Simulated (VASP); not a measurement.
# Ra: which input changes matter, part 2 of 3

Aim: change the input of a sound run on Ra piece by piece and see what each change does. All runs use PBE. The start is a cell from a database of measured crystal structures.

VASP 6.6.1; PBE; plane waves and PAW (Ra_sv).

Still holding for the runs below: The k-mesh is coarse for a metal.

So far. Step 2 (Reference run): The pressure is 0.20 GPa and the largest force 0.000 eV/Å. Step 3 (Self-consistent run (PBE), changed input): Energy and pressure equal those of the reference run, within 0.01 meV an atom and 0.01 GPa.

## (4) Total energy, forces and stress (PBE), changed input

This run is made with a changed input; what comes of it follows.

INCAR

```
SYSTEM = Ra
PREC = Accurate
ENCUT = 400
EDIFF = 1E-06
NELM = 55
ISMEAR = -1
SIGMA = 0.05
LREAL = .FALSE.
ALGO = Normal
GGA = PE
NBANDS = 11
LORBIT = 11
LWAVE = .FALSE.
LCHARG = .FALSE.
KPAR = 2
ISIF = 2
```

POSCAR

```
Ra
1.0
   -4.8641600000      4.8641600000      4.8641600000
    4.8641600000     -4.8641600000      4.8641600000
    4.8641600000      4.8641600000     -4.8641600000
Ra
1
Direct
    0.0000000000      0.0000000000      0.0000000000
```

KPOINTS

```
Automatic mesh
0
Gamma
2 2 2
0 0 0
```

Potentials, in the order of the species: Ra_sv (PBE family, release 64).

The run is started by

```console
$ mpirun -np 2 vasp_std
```

Log:

```text
[... set-up lines as in an earlier step ...]
 entering main loop
       N       E                     dE             d eps       ncg     rms          rms(c)
DAV:   1     0.711473008122E+02    0.71147E+02   -0.20715E+03    66   0.421E+02
DAV:   2     0.761186592336E+01   -0.63535E+02   -0.62566E+02   102   0.106E+02
DAV:   3     0.308758174437E+00   -0.73031E+01   -0.72904E+01    72   0.449E+01
DAV:   4    -0.152996134516E-01   -0.32406E+00   -0.32399E+00    80   0.949E+00
DAV:   5    -0.238557036663E-01   -0.85561E-02   -0.85557E-02   118   0.183E+00    0.619E-02
DAV:   6    -0.239961117638E-01   -0.14041E-03   -0.56530E-04   113   0.121E-01    0.340E-02
DAV:   7    -0.240768569597E-01   -0.80745E-04   -0.19366E-05   110   0.291E-02    0.176E-02
DAV:   8    -0.240901536719E-01   -0.13297E-04   -0.25738E-05    89   0.278E-02    0.631E-03
DAV:   9    -0.241030776446E-01   -0.12924E-04   -0.30222E-06   110   0.130E-02    0.273E-03
DAV:  10    -0.241041019091E-01   -0.10243E-05   -0.19723E-06    78   0.463E-03    0.430E-04
DAV:  11    -0.241041891023E-01   -0.87193E-07   -0.76402E-08    63   0.114E-03
   1 F= -.24104189E-01 E0= -.24103924E-01  d E =-.529596E-06
```

Run time: 9.4 s. Hardware: 2 MPI ranks of Intel Xeon Platinum 8488C (Sapphire Rapids), shared host; peak memory 0.73 GiB.

OUTCAR, selected parts (step 4):

```text
  LATTYP: Found a body centered cubic cell.
 ALAT       =     9.7283200000

The static configuration has the point symmetry O_h .

 Found      3 irreducible k-points:

   k-points           NKPTS =      3   k-points in BZ     NKDIM =      3   number of bands    NBANDS=     11

   dimension x,y,z NGX =    56 NGY =   56 NGZ =   56
   dimension x,y,z NGXF=   112 NGYF=  112 NGZF=  112

   ENCUT  =  400.0 eV  29.40 Ry    5.42 a.u.  13.74 13.74 13.74*2*pi/ulx,y,z

   NELECT =      10.0000    total number of electrons

 E-fermi :  -1.3140

 k-point     1 :       0.0000    0.0000    0.0000
  band No.  band energies     occupation
      1     -33.8673      2.00000
      2     -15.4911      2.00000
      3     -15.4911      2.00000
      4     -15.4911      2.00000
      5      -2.4753      2.00000
      6      -0.3179      0.00000
      7      -0.3179      0.00000
      8      -0.3179      0.00000
      9      -0.1528      0.00000
     10      -0.1528      0.00000
    ...

 k-point     2 :       0.5000    0.0000    0.0000
  band No.  band energies     occupation
      1     -33.8672      2.00000
      2     -15.4912      2.00000
      3     -15.4911      2.00000
      4     -15.4911      2.00000
      5      -2.1925      2.00000
      6      -0.5397      0.00000
      7      -0.4072      0.00000
      8      -0.3440      0.00000
      9      -0.1406      0.00000
     10      -0.1398      0.00000
    ...

  Total       -0.0725794     -0.0725794     -0.0725794     -0.0000000     -0.0000000     -0.0000000
  in kB       -0.2526040     -0.2526040     -0.2526040     -0.0000000     -0.0000000     -0.0000000
  external PRESSURE =      -0.2526040 kB  Pullay stress =       0.0000000 kB

  energy-cutoff  :      400.00
  volume of cell :      460.35
      direct lattice vectors                 reciprocal lattice vectors
    -4.864160000  4.864160000  4.864160000     0.000000000  0.102792671  0.102792671
     4.864160000 -4.864160000  4.864160000     0.102792671  0.000000000  0.102792671
     4.864160000  4.864160000 -4.864160000     0.102792671  0.102792671  0.000000000

 POSITION                                       TOTAL-FORCE (eV/Angst)
 -----------------------------------------------------------------------------------
      0.00000      0.00000      0.00000         0.000000     -0.000000      0.000000
 -----------------------------------------------------------------------------------
    total drift:                               -0.000000     -0.000000     -0.000000

  FREE ENERGIE OF THE ION-ELECTRON SYSTEM (eV)
  ---------------------------------------------------
  free  energy   TOTEN  =        -0.0241041891 eV

  energy  without entropy=       -0.0241036595  energy(sigma->0) =       -0.02410392

 total charge
# of ion       s       p       d       f       tot
--------------------------------------------------
    1        2.128   5.230   0.001   0.000   7.359

[... 2 parts as in an earlier step ...]

[... 3 further parts left out ...]
```

The run converged, but on settings that are not sound, so its numbers are not to be trusted.

The fault in the input: cell typed in bohr. POSCAR is in ångström: multiply bohr by 0.529.

## (5) Total energy, forces and stress (PBE), changed input, try 2

A single point gives energy, forces and stress at these settings. Some settings are moved from the usual, to see what they do.

INCAR, as its differences from that of step 4:

```diff
@@ -4,5 +4,5 @@
 EDIFF = 1E-06
-NELM = 55
-ISMEAR = -1
-SIGMA = 0.05
+NELM = 100
+ISMEAR = 2
+SIGMA = 0.2
 LREAL = .FALSE.
```

POSCAR

```
Ra
1.0
   -2.5740000000      2.5740000000      2.5740000000
    2.5740000000     -2.5740000000      2.5740000000
    2.5740000000      2.5740000000     -2.5740000000
Ra
1
Direct
    0.0000000000      0.0000000000      0.0000000000
```

KPOINTS

```
Automatic mesh
0
Gamma
5 5 5
0 0 0
```

The run is started by

```console
$ mpirun -np 2 vasp_std
```

Log:

```text
[... set-up lines as in an earlier step ...]
 entering main loop
       N       E                     dE             d eps       ncg     rms          rms(c)
DAV:   1     0.651412978508E+02    0.65141E+02   -0.35260E+03   220   0.614E+02
DAV:   2     0.417374882653E+01   -0.60968E+02   -0.59595E+02   285   0.143E+02
DAV:   3    -0.118358699224E+01   -0.53573E+01   -0.53394E+01   280   0.446E+01
DAV:   4    -0.131995351681E+01   -0.13637E+00   -0.13625E+00   290   0.984E+00
DAV:   5    -0.133181838009E+01   -0.11865E-01   -0.11864E-01   339   0.229E+00    0.588E+00
DAV:   6    -0.133249164610E+01   -0.67327E-03   -0.11266E-02   304   0.618E-01    0.360E+00
DAV:   7    -0.133282394524E+01   -0.33230E-03   -0.71195E-03   275   0.491E-01    0.180E-01
DAV:   8    -0.133296438118E+01   -0.14044E-03   -0.45019E-04   325   0.145E-01    0.824E-02
DAV:   9    -0.133296849919E+01   -0.41180E-05   -0.31358E-05   316   0.344E-02    0.499E-02
DAV:  10    -0.133296531495E+01    0.31842E-05   -0.71029E-07   202   0.811E-03    0.583E-03
DAV:  11    -0.133296490258E+01    0.41237E-06   -0.17693E-06   259   0.917E-03
   1 F= -.13329649E+01 E0= -.13306314E+01  d E =-.933398E-02
```

Wall time 3 s (2 MPI ranks); peak memory 0.3 GiB.

From OUTCAR (step 5):

```text
   NELECT =      10.0000    total number of electrons

 E-fermi :   2.9697

 k-point     1 :       0.0000    0.0000    0.0000
  band No.  band energies     occupation
      1     -28.0444      2.00000
      2      -9.4982      2.00000
      3      -9.4982      2.00000
      4      -9.4982      2.00000
      5      -0.3301      2.00000
      6       4.9663      0.00000
      7       4.9663      0.00000
      8       4.9663      0.00000
      9       6.4806      0.00000
     10       6.4806      0.00000
    ...

  Total        0.0876328      0.0876328      0.0876328      0.0000000      0.0000000     -0.0000000
  in kB        2.0582182      2.0582182      2.0582182      0.0000000      0.0000000     -0.0000000
  external PRESSURE =       2.0582182 kB  Pullay stress =       0.0000000 kB

 POSITION                                       TOTAL-FORCE (eV/Angst)
 -----------------------------------------------------------------------------------
      0.00000      0.00000      0.00000         0.000000      0.000000      0.000000
 -----------------------------------------------------------------------------------
    total drift:                               -0.000000     -0.000000      0.000000

  FREE ENERGIE OF THE ION-ELECTRON SYSTEM (eV)
  ---------------------------------------------------
  free  energy   TOTEN  =        -1.3329649026 eV

  energy  without entropy=       -1.3236309227  energy(sigma->0) =       -1.33063141

[... 9 parts as in an earlier step ...]

[... 8 further parts left out ...]
```

This step gave:

- free energy (TOTEN): -1.333 eV
- Fermi energy: 2.970 eV
- pressure: 0.2058 GPa

Against the reference run the energy at zero smearing moves by +0.58 meV an atom and the pressure by +0.00 GPa.

## (6) Full relaxation (PBE), changed input

The start need not lie at this functional's minimum. ISIF = 3 frees volume, shape and positions, and EDIFFG sets the threshold on forces and stress at which the search stops. Some settings are moved from the usual, to see what they do.

INCAR, as its differences from that of step 5:

```diff
@@ -5,4 +5,4 @@
 NELM = 100
-ISMEAR = 2
-SIGMA = 0.2
+ISMEAR = 1
+SIGMA = 0.02
 LREAL = .FALSE.
@@ -15,2 +15,7 @@
 KPAR = 2
-ISIF = 2
+IBRION = 2
+NSW = 60
+ISIF = 3
+EDIFFG = -0.01
+BMIX = 3
+ISYM = 3
```

POSCAR is that of step 5.

KPOINTS is that of step 5.

The run is started by

```console
$ mpirun -np 2 vasp_std
```

Log:

```text
[... set-up lines as in an earlier step ...]
 entering main loop
       N       E                     dE             d eps       ncg     rms          rms(c)
DAV:   1     0.651481354362E+02    0.65148E+02   -0.35260E+03   220   0.614E+02
DAV:   2     0.417329656676E+01   -0.60975E+02   -0.59478E+02   285   0.142E+02
DAV:   3    -0.117763823902E+01   -0.53509E+01   -0.53437E+01   280   0.447E+01
DAV:   4    -0.131324531448E+01   -0.13561E+00   -0.13543E+00   290   0.981E+00
DAV:   5    -0.132509266179E+01   -0.11847E-01   -0.11847E-01   339   0.229E+00 -----------------------------------------------------------------------------
|                     _     ____    _    _    _____     _                     |
|                    | |   |  _ \  | |  | |  / ____|   | |                    |
|                    | |   | |_) | | |  | | | |  __    | |                    |
|                    |_|   |  _ <  | |  | | | | |_ |   |_|                    |
|                     _    | |_) | | |__| | | |__| |    _                     |
|                    (_)   |____/   \____/   \_____|   (_)                    |
|                                                                             |
|                                                                             |
|     internal error in CHECK_FULL_KPOINTS: KPOINTS_FULL not properly         |
|     initialised                                                             |
|                                                                             |
|     If you are not a developer, you should not encounter this problem.      |
|     Please submit a bug report.                                             |
|                                                                             |
 -----------------------------------------------------------------------------

 -----------------------------------------------------------------------------
|                     _     ____    _    _    _____     _                     |
|                    | |   |  _ \  | |  | |  / ____|   | |                    |
|                    | |   | |_) | | |  | | | |  __    | |                    |
|                    |_|   |  _ <  | |  | | | | |_ |   |_|                    |
|                     _    | |_) | | |__| | | |__| |    _                     |
|                    (_)   |____/   \____/   \_____|   (_)                    |
|                                                                             |
|                                                                             |
|     internal error in CHECK_FULL_KPOINTS: KPOINTS_FULL not properly         |
|     initialised                                                             |
|                                                                             |
|     If you are not a developer, you should not encounter this problem.      |
|     Please submit a bug report.                                             |
|                                                                             |
 -----------------------------------------------------------------------------

1
1
```

It took 3.8 s on 2 MPI ranks.

The run ended with an error.

VASP's message: “internal error in CHECK_FULL_KPOINTS: KPOINTS_FULL not properly initialised”. No number of this run is used.

ISYM = 3 is meant for hybrids and fails here together with this job; the default ISYM avoids it.

## (7) Relaxing cell and atoms (PBE), changed input

This run is made with a changed input; what comes of it follows.

INCAR

```
SYSTEM = Ra
PREC = Accurate
ENCUT = 400
EDIFF = 1E-06
NELM = 54
ISMEAR = -1
SIGMA = 0.05
LREAL = .FALSE.
ALGO = Normal
GGA = PE
NBANDS = 11
LORBIT = 11
LWAVE = .FALSE.
LCHARG = .FALSE.
KPAR = 2
IBRION = 2
NSW = 30
ISIF = 3
EDIFFG = -0.01
IMIX = 1
AMIX = 2
BMIX = 1E-04
```

POSCAR is that of step 6.

KPOINTS is that of step 6.

The run is started by

```console
$ mpirun -np 2 vasp_std
```

Log:

```text
[... set-up lines as in an earlier step ...]
 entering main loop
       N       E                     dE             d eps       ncg     rms          rms(c)
[... 5 cycles as in an earlier step ...]
DAV:   6    -0.135221153144E+01   -0.15568E-01   -0.13488E-01   278   0.205E+00    0.500E+00
DAV:   7    -0.139976781301E+01   -0.47556E-01   -0.43822E-01   258   0.341E+00    0.388E+00
DAV:   8    -0.160321051098E+01   -0.20344E+00   -0.18368E+00   261   0.665E+00    0.461E+00
DAV:   9    -0.246216964718E+01   -0.85896E+00   -0.78855E+00   244   0.136E+01    0.105E+01
[...]
DAV:  20    -0.356249578349E+05   -0.81166E+04   -0.80765E+04   440   0.808E+02    0.419E+03
DAV:  21    -0.452604682884E+05   -0.96355E+04   -0.92159E+04   330   0.160E+03    0.502E+03
DAV:  22    -0.556559189702E+05   -0.10395E+05   -0.10287E+05   440   0.938E+02    0.598E+03
 -----------------------------------------------------------------------------
|                                                                             |
|     EEEEEEE  RRRRRR   RRRRRR   OOOOOOO  RRRRRR      ###     ###     ###     |
|     E        R     R  R     R  O     O  R     R     ###     ###     ###     |
|     E        R     R  R     R  O     O  R     R     ###     ###     ###     |
|     EEEEE    RRRRRR   RRRRRR   O     O  RRRRRR       #       #       #      |
|     E        R   R    R   R    O     O  R   R                               |
|     E        R    R   R    R   O     O  R    R      ###     ###     ###     |
|     EEEEEEE  R     R  R     R  OOOOOOO  R     R     ###     ###     ###     |
|                                                                             |
|     ERROR FEXCP: supplied Exchange-correletion table                        |
|      is too small, maximal index : 3882                                     |
|                                                                             |
|       ---->  I REFUSE TO CONTINUE WITH THIS SICK JOB ... BYE!!! <----       |
|                                                                             |
 -----------------------------------------------------------------------------

1
1
```

Run time: 6.8 s. Hardware: 2 MPI ranks.

The run ended with an error.

VASP's message: “ERROR FEXCP: supplied Exchange-correletion table is too small, maximal index : 3882”. No number of this run is used.

The fault in the input: mixing far too strong (IMIX = 1, AMIX = 2.0 and BMIX = 0.0001). Lower AMIX to 0.4 or under and return to the default mixer.

## (8) Self-consistent run (PBE), changed input, try 2

A single point gives energy, forces and stress at these settings. Some settings are moved from the usual, to see what they do.

INCAR

```
SYSTEM = Ra
PREC = Accurate
ENCUT = 400
EDIFF = 1E-06
NELM = 100
ISMEAR = -1
SIGMA = 0.05
LREAL = .FALSE.
ALGO = Normal
GGA = PE
NBANDS = 9
LORBIT = 11
LWAVE = .FALSE.
LCHARG = .FALSE.
KPAR = 2
ISIF = 2
```

POSCAR is that of step 7.

KPOINTS is that of step 7.

The run is started by

```console
$ mpirun -np 2 vasp_std
```

Log:

```text
[... set-up lines as in an earlier step ...]
 entering main loop
       N       E                     dE             d eps       ncg     rms          rms(c)
DAV:   1     0.681430753342E+02    0.68143E+02   -0.35367E+03   180   0.731E+02
DAV:   2     0.481406720803E+01   -0.63329E+02   -0.61458E+02   229   0.167E+02
DAV:   3    -0.118671961963E+01   -0.60008E+01   -0.59932E+01   206   0.540E+01
DAV:   4    -0.133655500352E+01   -0.14984E+00   -0.14978E+00   310   0.112E+01
DAV:   5    -0.133742284932E+01   -0.86785E-03   -0.86781E-03   265   0.768E-01    0.584E+00
DAV:   6    -0.133739009710E+01    0.32752E-04   -0.32282E-03   294   0.391E-01    0.363E+00
DAV:   7    -0.133766461164E+01   -0.27451E-03   -0.71044E-03   198   0.588E-01    0.116E-01
DAV:   8    -0.133778570723E+01   -0.12110E-03   -0.42806E-04   310   0.168E-01    0.544E-02
DAV:   9    -0.133779692226E+01   -0.11215E-04   -0.13619E-05   234   0.299E-02    0.245E-02
DAV:  10    -0.133779424017E+01    0.26821E-05   -0.76168E-07   207   0.100E-02    0.165E-02
DAV:  11    -0.133779439415E+01   -0.15398E-06   -0.13545E-06   211   0.889E-03
   1 F= -.13377944E+01 E0= -.13312094E+01  d E =-.131699E-01
```

Wall time 3 s (2 MPI ranks); peak memory 0.3 GiB; 4.2 s of CPU time.

Parts of OUTCAR (step 8):

```text
   k-points           NKPTS =     10   k-points in BZ     NKDIM =     10   number of bands    NBANDS=      9

   NELECT =      10.0000    total number of electrons

 E-fermi :   2.9690

 k-point     1 :       0.0000    0.0000    0.0000
  band No.  band energies     occupation
      1     -28.0445      2.00000
      2      -9.4983      2.00000
      3      -9.4983      2.00000
      4      -9.4983      2.00000
      5      -0.3300      2.00000
      6       4.9664      0.00000
      7       4.9664      0.00000
      8       4.9664      0.00000
      9       6.4805      0.00000

  Total        0.0864526      0.0864526      0.0864526      0.0000000     -0.0000000      0.0000000
  in kB        2.0305012      2.0305012      2.0305012      0.0000000     -0.0000000      0.0000000
  external PRESSURE =       2.0305012 kB  Pullay stress =       0.0000000 kB

  FREE ENERGIE OF THE ION-ELECTRON SYSTEM (eV)
  ---------------------------------------------------
  free  energy   TOTEN  =        -1.3377943942 eV

  energy  without entropy=       -1.3246244593  energy(sigma->0) =       -1.33120943

[... 10 parts as in an earlier step ...]

[... 7 further parts left out ...]
```

This step gave:

```yaml
bands: 9
free_energy_toten: -1.338 eV
fermi_energy: 2.969 eV
pressure: 0.2031 GPa
```

Energy and pressure equal those of the reference run, within 0.01 meV an atom and 0.01 GPa.

The run ends at a pressure of 0.20 GPa.

(Continued in part 3 of 3.)

[Lines on the potential files, build, host, timing and source positions are cut from VASP's logs without a mark.]

[Logs are printed without paths, hosts, clocks, repeated set-up lines and the standing remarks that a program may print on its own settings, such as how far it seeks lower states.]

[Hosts, paths, dates, database ids (printed as entryN), source tags and the programs' standing remarks are cut or masked in the printed files.]

[A measured line is paired with the nearest computed mode of its activity, which favours agreement.]

[In band tables of VASP the shares of atoms and orbitals are scaled to a sum of 1 inside the atoms' spheres.]
